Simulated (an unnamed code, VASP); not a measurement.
## PbS (Galena): VASP beside the unnamed code

Wanted: the spread between two codes on one cell, functional and k mesh. The cell is taken from a series of runs on this material, whose earlier steps may have relaxed, scaled, displaced or heated it; both programs get it as it stands.

Program: the unnamed code. Level of theory: plane waves, with VASP 6.6.1 beside it; B3LYP. Results are calculated unless marked as measured.

## (1) Set-up

It takes space group Fm-3m (No. 225, cubic). Conventional cell: a = 5.930 Å, b = 5.930 Å, c = 5.930 Å, α = 90.00°, β = 90.00°, γ = 90.00°. Pb has 6 S at 2.96 Å nearest. S has 6 Pb at 2.96 Å nearest. Farther neighbours and most contacts between anions are not listed.

Structure file:

```cif
data_structure
_symmetry_space_group_name_H-M 'Fm-3m'
_symmetry_Int_Tables_number 225
_cell_length_a 5.9297
_cell_length_b 5.9297
_cell_length_c 5.9297
_cell_angle_alpha 90.000
_cell_angle_beta 90.000
_cell_angle_gamma 90.000
_cell_volume 208.50
loop_
_atom_site_label
_atom_site_type_symbol
_atom_site_symmetry_multiplicity
_atom_site_Wyckoff_symbol
_atom_site_fract_x
_atom_site_fract_y
_atom_site_fract_z
_atom_site_occupancy
Pb1 Pb 4 a 0.00000 0.00000 0.00000 1
S1 S 4 b 0.50000 0.00000 0.00000 1
```

## (2) VASP: single point, B3LYP

With cell and atoms fixed, the geometry can't cause a difference; cores, projectors, grids and the points listed under the comparison can.

Lines of VASP's logs that name or quote its potential files are left out.

The run reads the wave functions of an earlier VASP run, which isn't shown here.

The input, INCAR:

```
SYSTEM = PbS
PREC = Accurate
ENCUT = 400
EDIFF = 1E-06
NELM = 100
ISMEAR = 0
SIGMA = 0.01
LREAL = .FALSE.
ALGO = Normal
LHFCALC = .TRUE.
AEXX = 0.2
GGA = B3
AGGAX = 0.72
AGGAC = 0.81
ALDAC = 0.19
LASPH = .TRUE.
NBANDS = 16
PRECFOCK = Fast
LORBIT = 11
LWAVE = .FALSE.
LCHARG = .FALSE.
KPAR = 8
ISIF = 2
```

The input, POSCAR:

```
PbS
1.0
    0.0000000000      2.9648500000      2.9648500000
    2.9648500000      0.0000000000      2.9648500000
    2.9648500000      2.9648500000      0.0000000000
Pb S
1 1
Direct
    0.0000000000      0.0000000000      0.0000000000
    0.5000000000      0.5000000000      0.5000000000
```

The input, KPOINTS:

```
Automatic mesh
0
Gamma
6 6 6
0 0 0
```

Potentials, in the order of the species: Pb_d and S (PBE family, release 64).

Launch:

```bash
$ mpirun -np 8 vasp_std
```

Numbers of over 12 decimals in the logs are rounded to 6 here.

Output:

```text
[banner, memory and clock lines left out]
running    8 mpi-ranks, on    1 nodes
 distrk:  each k-point on    1 cores,    8 groups
 distr:  one band on    1 cores,    1 groups

 POSCAR found type information on POSCAR PbS
 POSCAR found :  2 types and       2 ions
|                                                                             |
|           W    W    AA    RRRRR   N    N  II  N    N   GGGG   !!!           |
|           W    W   A  A   R    R  NN   N  II  NN   N  G    G  !!!           |
|           W    W  A    A  R    R  N N  N  II  N N  N  G       !!!           |
|           W WW W  AAAAAA  RRRRR   N  N N  II  N  N N  G  GGG   !            |
|           WW  WW  A    A  R   R   N   NN  II  N   NN  G    G                |
|           W    W  A    A  R    R  N    N  II  N    N   GGGG   !!!           |
|                                                                             |
|     For optimal performance we recommend to set                             |
|       NCORE = 2 up to number-of-cores-per-socket                            |
|     NCORE specifies how many cores store one orbital (NPAR=cpu/NCORE).      |
|     This setting can greatly improve the performance of VASP for DFT.       |
|     The default, NCORE=1 might be grossly inefficient on modern             |
|     multi-core architectures or massively parallel machines. Do your        |
|     Unfortunately you need to use the default for GW and RPA                |
|     calculations (for HF NCORE is supported but not extensively tested      |
|     yet).                                                                   |
|                                                                             |

|                                                                             |
|               ----> ADVICE to this user running VASP <----                  |
|                                                                             |
|     You enforced a specific xc type in the INCAR file but a different       |
|     [... a line on the potential file left out ...]
|     I HOPE YOU KNOW WHAT YOU ARE DOING!                                     |
|                                                                             |

 LDA part: xc-table for (Slater(with rela. corr.)+VWN3), standard interpolation
 found WAVECAR, reading the header
 POSCAR, INCAR and KPOINTS ok, starting setup
 FFT: planning ... GRIDC
 FFT: planning ... GRID_SOFT
 FFT: planning ... GRID
 reading WAVECAR
 the WAVECAR file was read successfully
 initial charge from wavefunction
 entering main loop
       N       E                     dE             d eps       ncg     rms          rms(c)
DAV:   1    -0.996699491521E+01   -0.99670E+01   -0.36022E-01   512   0.350E+00    0.491E-01
DAV:   2    -0.995971614263E+01    0.72788E-02   -0.28366E-02   664   0.154E+00    0.304E-01
DAV:   3    -0.995651210049E+01    0.32040E-02   -0.16807E-02   704   0.783E-01    0.218E-01
DAV:   4    -0.995738608214E+01   -0.87398E-03   -0.31191E-03   648   0.251E-01    0.238E-01
DAV:   5    -0.995738050511E+01    0.55770E-05   -0.72214E-05   720   0.926E-02    0.144E-01
DAV:   6    -0.995737059811E+01    0.99070E-05   -0.83188E-05   688   0.539E-02    0.758E-02
DAV:   7    -0.995737760655E+01   -0.70084E-05   -0.15045E-05   696   0.198E-02    0.375E-02
DAV:   8    -0.995737896380E+01   -0.13573E-05   -0.66980E-07   520   0.929E-03    0.219E-02
DAV:   9    -0.995737961336E+01   -0.64956E-06   -0.77184E-07   456   0.634E-03
   1 F= -.99573796E+01 E0= -.99573796E+01  d E =-.279720E-20
```

From OUTCAR (step 2):

```text
ion  position               nearest neighbor table
   1  0.000  0.000  0.000-   2 2.96   2 2.96   2 2.96   2 2.96   2 2.96   2 2.96
   2  0.500  0.500  0.500-   1 2.96   1 2.96   1 2.96   1 2.96   1 2.96   1 2.96

  LATTYP: Found a face centered cubic cell.
 ALAT       =     5.9297000000

 Subroutine GETGRP returns: Found 48 space group operations
 (whereof 48 operations were pure point group operations)

The static configuration has the point symmetry O_h .

 Found     16 irreducible k-points:

   k-points           NKPTS =     16   k-points in BZ     NKDIM =    216   number of bands    NBANDS=     16

   dimension x,y,z NGX =    28 NGY =   28 NGZ =   28
   dimension x,y,z NGXF=    56 NGYF=   56 NGZF=   56

   ENCUT  =  400.0 eV  29.40 Ry    5.42 a.u.   6.84  6.84  6.84*2*pi/ulx,y,z

   NELECT =      20.0000    total number of electrons

 k-points in reciprocal lattice and weights: Automatic mesh
   0.00000000  0.00000000  0.00000000       0.005
   0.16666667  0.00000000  0.00000000       0.037
   0.33333333  0.00000000  0.00000000       0.037
   0.50000000  0.00000000  0.00000000       0.019
   0.16666667  0.16666667  0.00000000       0.028
   0.33333333  0.16666667  0.00000000       0.111
   0.50000000  0.16666667  0.00000000       0.111
  -0.33333333  0.16666667  0.00000000       0.111
  -0.16666667  0.16666667  0.00000000       0.056
[...]
-0.33333333  0.33333333  0.16666667       0.111
  -0.33333333  0.50000000  0.16666667       0.056

  exchange ACFDT corr.  =         0.00000000  see jH, gK, PRB 81, 115126

 average (electrostatic) potential at core
       1 -86.8099       2 -81.7538

 E-fermi :   5.6313

 k-point     1 :       0.0000    0.0000    0.0000
  band No.  band energies     occupation
    ...
      6      -9.3303      2.00000
      7      -0.9271      2.00000
      8       3.0609      2.00000
      9       3.0609      2.00000
     10       3.0609      2.00000
     11      11.9143      0.00000
     12      11.9143      0.00000
     13      11.9143      0.00000
     14      13.6064      0.00000
     15      13.6064      0.00000
    ...

 k-point     2 :       0.1667    0.0000    0.0000
  band No.  band energies     occupation
    ...
      6      -9.0826      2.00000
      7      -1.7932      2.00000
      8       3.1505      2.00000
      9       3.1505      2.00000
     10       3.7373      2.00000
     11      10.0735      0.00000
     12      10.6521      0.00000
     13      10.6521      0.00000
     14      13.5910      0.00000
     15      14.2361      0.00000
    ...

 k-point     3 :       0.3333    0.0000    0.0000
  band No.  band energies     occupation
    ...
      6      -8.4577      2.00000
      7      -3.2901      2.00000
      8       3.3722      2.00000
      9       3.3722      2.00000
     10       4.8244      2.00000
     11       7.9894      0.00000
     12       9.0874      0.00000
     13       9.0874      0.00000
     14      14.3465      0.00000
     15      15.7084      0.00000
    ...

  Total        1.4715656      1.4715656      1.4715656      0.0000000     -0.0000000      0.0000000
  in kB       45.2326519     45.2326519     45.2326519      0.0000000     -0.0000000      0.0000000
  external PRESSURE =      45.2326519 kB  Pullay stress =       0.0000000 kB

  energy-cutoff  :      400.00
  volume of cell :       52.12
      direct lattice vectors                 reciprocal lattice vectors
     0.000000000  2.964850000  2.964850000    -0.168642596  0.168642596  0.168642596
     2.964850000  0.000000000  2.964850000     0.168642596 -0.168642596  0.168642596
     2.964850000  2.964850000  0.000000000     0.168642596  0.168642596 -0.168642596

 POSITION                                       TOTAL-FORCE (eV/Angst)
 -----------------------------------------------------------------------------------
      0.00000      0.00000      0.00000        -0.000000      0.000000      0.000000
      2.96485      2.96485      2.96485         0.000000     -0.000000     -0.000000
 -----------------------------------------------------------------------------------
    total drift:                                0.000000      0.000000      0.000000

  FREE ENERGIE OF THE ION-ELECTRON SYSTEM (eV)
  ---------------------------------------------------
  free  energy   TOTEN  =        -9.9573796134 eV

  energy  without entropy=       -9.9573796134  energy(sigma->0) =       -9.95737961

 total charge
# of ion       s       p       d       tot
------------------------------------------
    1        1.525   0.478   9.853  11.856
    2        1.350   2.387   0.000   3.737
--------------------------------------------------
tot          2.875   2.865   9.853  15.593

[... 3 further parts left out ...]
```

The run ends at a pressure of 4.52 GPa.

## (3) the unnamed code: single point, B3LYP

The unnamed code runs on its default PAW (the set named soft_2) files.

The same cell, functional (in two slightly different forms), mesh and smearing now go to the unnamed code, which takes its cutoff from its data sets.

The input, input.yaml:

```yaml
crystal:
  lattice:
    - [0.0, 2.96485, 2.96485]
    - [2.96485, 0.0, 2.96485]
    - [2.96485, 2.96485, 0.0]
  atoms:
    - { symbol: Pb, position: [0.0, 0.0, 0.0] }
    - { symbol: S, position: [0.5, 0.5, 0.5] }
kpoints:
  mp_grid: { grid: [6, 6, 6] }
  band_path:
    path:
      - [0.0, 0.0, 0.0]
      - [0.5, 0.0, 0.5]
      - [0.625, 0.25, 0.625]
      - [0.375, 0.375, 0.75]
      - [0.5, 0.5, 0.5]
      - [0.5, 0.25, 0.75]
    npoints: 1
hamiltonian:
  xc: b3lyp
scf:
  occupations: { method: gaussian, width: 0.01 }
  n_extra_bands: 5
output:
  eigenvalues: true
  populations: true
```

Launch:

```bash
$ dft run input.yaml --threads 8 --pin off --max-ram 16384MiB --backend cpu --events-out ev --progress --plain --runs-dir out
```

Output:

```text
scf.n_extra_bands = 5 over 10 filled bands (N_el = 20.0): the run solves 15 bands
Engine: dft, aarch64-unknown-linux-gnu
Pseudopotentials: kind: paw
Pseudopotential: Pb, paw, valence charge 14, recommended cutoff 420 eV (normal), Pb.paw
Pseudopotential: S, paw, valence charge 6, recommended cutoff 420 eV (normal), S.paw
Functional definition: B3LYP
  parameter a0 = 0.2
  parameter ax = 0.72
  parameter ac = 0.81
  exchange = (1 - a0 - ax)*slater_x + ax*b88_x + a0*exact_x
  correlation = (1 - ac)*vwn_rpa_c + ac*lyp_c
Crystal: 2 atoms, lattice volume = 52.124 Å³
Basis set: ecut = 420 eV, 965 PW (Γ), exchange–correlation on 60×60×60 points (8 copies of the dense FFT grid, shifted against one another)
Bands: 15, of which v1, the nominal top of the filled ones, is band 10 counted from 1 (9 counted from 0)
Symmetry: 48 space group operations
Space group: Fm-3m (ITA 225), of the structure as read, at distance tolerance 3.7e-5 Å
k-points: 16 of 216
Non-local potential: Pb, projectors of the file, l = 0: 2, l = 1: 2, l = 2: 2, l = 3: 2
Non-local potential: S, projectors of the file, l = 0: 2, l = 1: 2, l = 2: 2
PAW form: soft (Blöchl's): semilocal exchange-correlation on the pseudo side does not see the compensation charge
PAW frozen core: Pb, regenerated for the run's functional, and the local potential with it (the file was generated under x = pbe(κ = 0.804, μ = 0.219515), c = pbe(β = 0.066725))
PAW frozen core: S, regenerated for the run's functional, and the local potential with it (the file was generated under x = pbe(κ = 0.804, μ = 0.219515), c = pbe(β = 0.066725))
PAW one-centre angular grid: Pb, 590 points (default); XC on 64 Gauss nodes
PAW one-centre angular grid: S, 110 points (default); XC on 64 Gauss nodes
Initial density: superposition of atomic densities (neutral atoms: chi_scale 0, normalization atom), corrected by the library's trained network
Initial wavefunctions: pseudopotential atomic-orbital guess
Functional: x = 0.1 slater + 0.9 b88, c = 0.19 vwn_rpa + 0.81 lyp, warm-up for x = 0.08 slater + 0.72 b88 + 0.2 exact, c = 0.19 vwn_rpa + 0.81 lyp
SCF iter   1: F=—  HF=-12828.081569 eV  |F-HF|=—  |Δ(HF+E_count)|=         —  Δρ=7.40e-3  dr2=4.35e-2  ethr=1.77e-3  ⟨swp⟩=13.6  Hψ=1214  notcnv=0
preconditioner: auto → none  [insulator: Δε(μ)=0.572 eV  Ē_g=16.585 eV  σ=0.010 eV  W_gap=1.00  n_scr=14 (ndim 8)  ℏωp=23.0 eV  f_vac=0.000  D(μ)=0.00/eV (n_scr^D=0)]
SCF iter   2: F=—  HF=-12828.070474 eV  |F-HF|=—  |Δ(HF+E_count)|=   1.11e-2  Δρ=2.60e-3  dr2=5.45e-3  ethr=2.18e-4  ⟨swp⟩=3.6  Hψ=530  notcnv=0  defer=1
iter 3 solved again at ethr=2.00e-7 eV; its pass at ethr=2.73e-5 eV (dr2=4.01e-5 eV) is discarded
SCF iter   3: F=—  HF=-12828.069393 eV  |F-HF|=—  |Δ(HF+E_count)|=   1.08e-3  Δρ=3.65e-4  dr2=3.93e-5  ethr=2.00e-7  ⟨swp⟩=3.9  Hψ=1192  notcnv=0  defer=4
SCF iter   4: F=-12828.069391 eV  HF=-12828.069393 eV  |F-HF|=1.62e-6  |Δ(HF+E_count)|=   2.58e-8  Δρ=1.07e-4  dr2=5.79e-6  ethr=1.96e-7  ⟨swp⟩=3.2  Hψ=458  notcnv=0  defer=3
SCF 1 stopped early in 4 iterations: F = -12828.069391 eV  dr2 = 5.79e-6
  greatest PAW one-centre occupation: 0.982 electrons in one spin orbital (limit 2), on the Pb atom at site 0 (counted from 0), in its partial waves of l = 2
Initial density: handed on by an earlier stage of this run
Initial wavefunctions: those handed on with the density
Functional: x = 0.08 slater + 0.72 b88 + 0.2 exact, c = 0.19 vwn_rpa + 0.81 lyp
Frozen-core exchange: fock
SCF iter   1: F=—  HF=-12829.586042 eV  |F-HF|=—  |Δ(HF+E_count)|=         —  Δρ=4.70e-3  dr2=1.17e-2  ethr=2.90e-7  ⟨swp⟩=9.5  Hψ=1357  notcnv=0
preconditioner: auto → none  [insulator: Δε(μ)=1.294 eV  Ē_g=18.749 eV  σ=0.010 eV  W_gap=1.00  n_scr=14 (ndim 8)  ℏωp=23.0 eV  f_vac=0.003  D(μ)=0.00/eV (n_scr^D=0)]
SCF iter   2: F=—  HF=-12829.582382 eV  |F-HF|=—  |Δ(HF+E_count)|=   3.66e-3  Δρ=1.78e-3  dr2=1.80e-3  ethr=2.90e-7  ⟨swp⟩=4.7  Hψ=926  notcnv=0
SCF iter   3: F=—  HF=-12829.586580 eV  |F-HF|=—  |Δ(HF+E_count)|=   4.20e-3  Δρ=1.26e-3  dr2=6.77e-4  ethr=2.90e-7  ⟨swp⟩=4.2  Hψ=810  notcnv=0  defer=2
SCF iter   4: F=—  HF=-12829.586382 eV  |F-HF|=—  |Δ(HF+E_count)|=   1.98e-4  Δρ=5.18e-4  dr2=1.22e-4  ethr=2.90e-7  ⟨swp⟩=3.0  Hψ=561  notcnv=0
SCF iter   5: F=—  HF=-12829.586429 eV  |F-HF|=—  |Δ(HF+E_count)|=   4.70e-5  Δρ=1.82e-4  dr2=3.71e-5  ethr=2.90e-7  ⟨swp⟩=3.2  Hψ=478  notcnv=0  defer=3
SCF iter   6: F=-12829.586419 eV  HF=-12829.586421 eV  |F-HF|=1.45e-6  |Δ(HF+E_count)|=   8.51e-6  Δρ=4.38e-5  dr2=1.77e-6  ethr=1.35e-7  ⟨swp⟩=2.8  Hψ=426  notcnv=0  defer=1
SCF 2 stopped early in 6 iterations: F = -12829.586419 eV  dr2 = 1.77e-6
  greatest PAW one-centre occupation: 0.983 electrons in one spin orbital (limit 2), on the Pb atom at site 0 (counted from 0), in its partial waves of l = 2
hybrid outer 1: dexx = +4.964e-3 eV, tail = 8.42e-6 eV
Frozen-core exchange: fock
SCF iter   1: F=—  HF=-12829.586357 eV  |F-HF|=—  |Δ(HF+E_count)|=         —  Δρ=3.14e-5  dr2=5.20e-7  ethr=2.11e-7  ⟨swp⟩=4.8  Hψ=627  notcnv=0
preconditioner: auto → none  [insulator: Δε(μ)=1.307 eV  Ē_g=18.739 eV  σ=0.010 eV  W_gap=1.00  n_scr=14 (ndim 8)  ℏωp=23.0 eV  f_vac=0.004  D(μ)=0.00/eV (n_scr^D=0)]
SCF iter   2: F=—  HF=-12829.586357 eV  |F-HF|=—  |Δ(HF+E_count)|=   3.94e-8  Δρ=1.24e-5  dr2=1.13e-7  ethr=2.09e-9  ⟨swp⟩=3.9  Hψ=606  notcnv=0
iter 3 solved again at ethr=3.24e-12 eV; its pass at ethr=4.06e-10 eV (dr2=6.48e-10 eV) is discarded
SCF iter   3: F=-12829.586357 eV  HF=-12829.586357 eV  |F-HF|=6.37e-11  |Δ(HF+E_count)|=   2.56e-8  Δρ=1.60e-6  dr2=2.54e-8  ethr=3.24e-12  ⟨swp⟩=4.5  Hψ=1089  notcnv=0  defer=1
SCF 3 converged in 3 iterations: F = -12829.586357 eV  dr2 = 2.54e-8
hybrid outer 2: dexx = +1.522e-7 eV, tail = 5.25e-8 eV, Δε = 2.00e-3 eV (about 1.86e-4 eV left of the loop's levels)
NSCF: frozen V_eff on 6 k-points
hybrid SCF converged: 2 outer / 9 inner (+4 warm-up), last move |dexx| = 1.52e-7 eV, tail = 5.25e-8 eV
Stability not checked: this state was not tested for a lower state beside it, because the functional holds exact exchange (a hybrid, or Hartree-Fock), whose exchange loop this test does not read (fock_operator; see scf.lower_state_search)
Free energy (F): -12829.586357 eV
Frozen-core exchange: fock
Harris-Foulkes:  -12829.586357 eV  (|F-HF|=6.37e-11)
Internal energy: -12829.586357 eV  (E = F + TS)
E sigma→0 (E₀):  -12829.586357 eV
Fermi energy:    8.825189 eV
--- Per-component energies (eV) ---
  E_band       = -81.930580
  E_kinetic    = 395.183204
  E_local      = -1222.305395  (includes V_loc(G=0)·N_el)
  E_nonlocal   = 377.782470
  E_hartree    = 476.270816
  E_xc         = -260.412960
  E_vxc        = -178.834129  (∫ρ·V_xc dr)
  E_exx        = -40.645105  (= α·E_x^exact, valence–valence)
  E_paw        = -11041.767698  (= ΣΔE_a)
  E_vpaw       = -325.007169  (= ΣTr[D̂ρ^β])
  E_aug_tail   = 0.000052  (compensation charges beyond the density's cutoff)
  E_ewald      = -1513.815792
  E_core_change = 0.124052  (= ΣΔE_core)
  E_smearing   = -0.000000  (= −TS)
  E_closure    = -0.000000  (closes the sum)
  Σ components = -12829.586357   (vs F -12829.586357, Δ=0.00e0)
--- Band table (eV; the first three rows and the last of 16) ---
  k-point 0: bands = [... 6 lower, 1.6448, 5.6765, 5.6765, 5.6765, 14.5086, 14.5086, 14.5086, 16.2009, ... 1 higher]
  k-point 1: bands = [... 6 lower, 0.7858, 5.7670, 5.7670, 6.3445, 12.6699, 13.2494, 13.2494, 16.1883, ... 1 higher]
  k-point 2: bands = [... 6 lower, -0.7042, 5.9922, 5.9922, 7.4313, 10.5809, 11.6840, 11.6840, 16.9459, ... 1 higher]
  k-point 15: bands = [... 6 lower, -0.3140, 2.8516, 3.7671, 6.1497, 12.3448, 13.6583, 14.5421, 16.3292, ... 1 higher]
--- Löwdin populations: 2 sites ---
  site symbol       q [e]
     0     Pb     13.4052
     1      S      6.5366
  spilling = 0.002914 (of n_electrons = 20.000000)
```

Run time: 49 s. Hardware: 8 threads of Arm Neoverse N1, overloaded host; peak memory 1.6 GiB.

In the SCF lines HF is the Harris–Foulkes energy and dr2 the Hartree energy of the density residual, in eV; the loop may stop once dr2 is under the threshold and the program's other checks hold. Hψ counts applications of the Hamiltonian.

## (4) Side by side

Known differences besides the potentials themselves: exact exchange at q = 0 is treated differently, which shows on coarse meshes; VASP keeps PBE cores, the unnamed code makes them for the functional; the cutoff is 420 eV in the unnamed code and 400 eV in VASP; VASP's log shows a relativistic correction to its local exchange, the unnamed code's none; VASP takes a coarser grid for exact exchange (PRECFOCK = Fast). Total energies have different zeros and are not compared.

Both answers:

| quantity | unnamed code | VASP | difference |
| --- | --- | --- | --- |
| gap on the k mesh (eV) | 1.307 | 1.314 | -0.007 |

A gap on the mesh is an upper bound, since the band edges may lie between its points; neither run holds spin-orbit coupling, which can move the band edges of a compound of Pb.

## (5) Results

| Quantity | Value |
| --- | --- |
| difference in gap on the k mesh (single point, B3LYP) | -0.0072 eV |

**Reading.** The difference in gap on the k mesh is -0.0072 eV (single point, B3LYP), within the 0.08 eV picked in this series as the mark of a large difference. How closely two codes agree says nothing of how well the functional describes the real material.

[Lines on the potential files, build, host, timing and source positions are cut from VASP's logs without a mark.]

[Logs are printed without paths, hosts, clocks, repeated set-up lines and the standing remarks that a program may print on its own settings, such as how far it seeks lower states.]

[Hosts, paths, dates, database ids (printed as entryN), source tags and the programs' standing remarks are cut or masked in the printed files.]

[VASP runs that did not converge can be left out without a line of their own.]
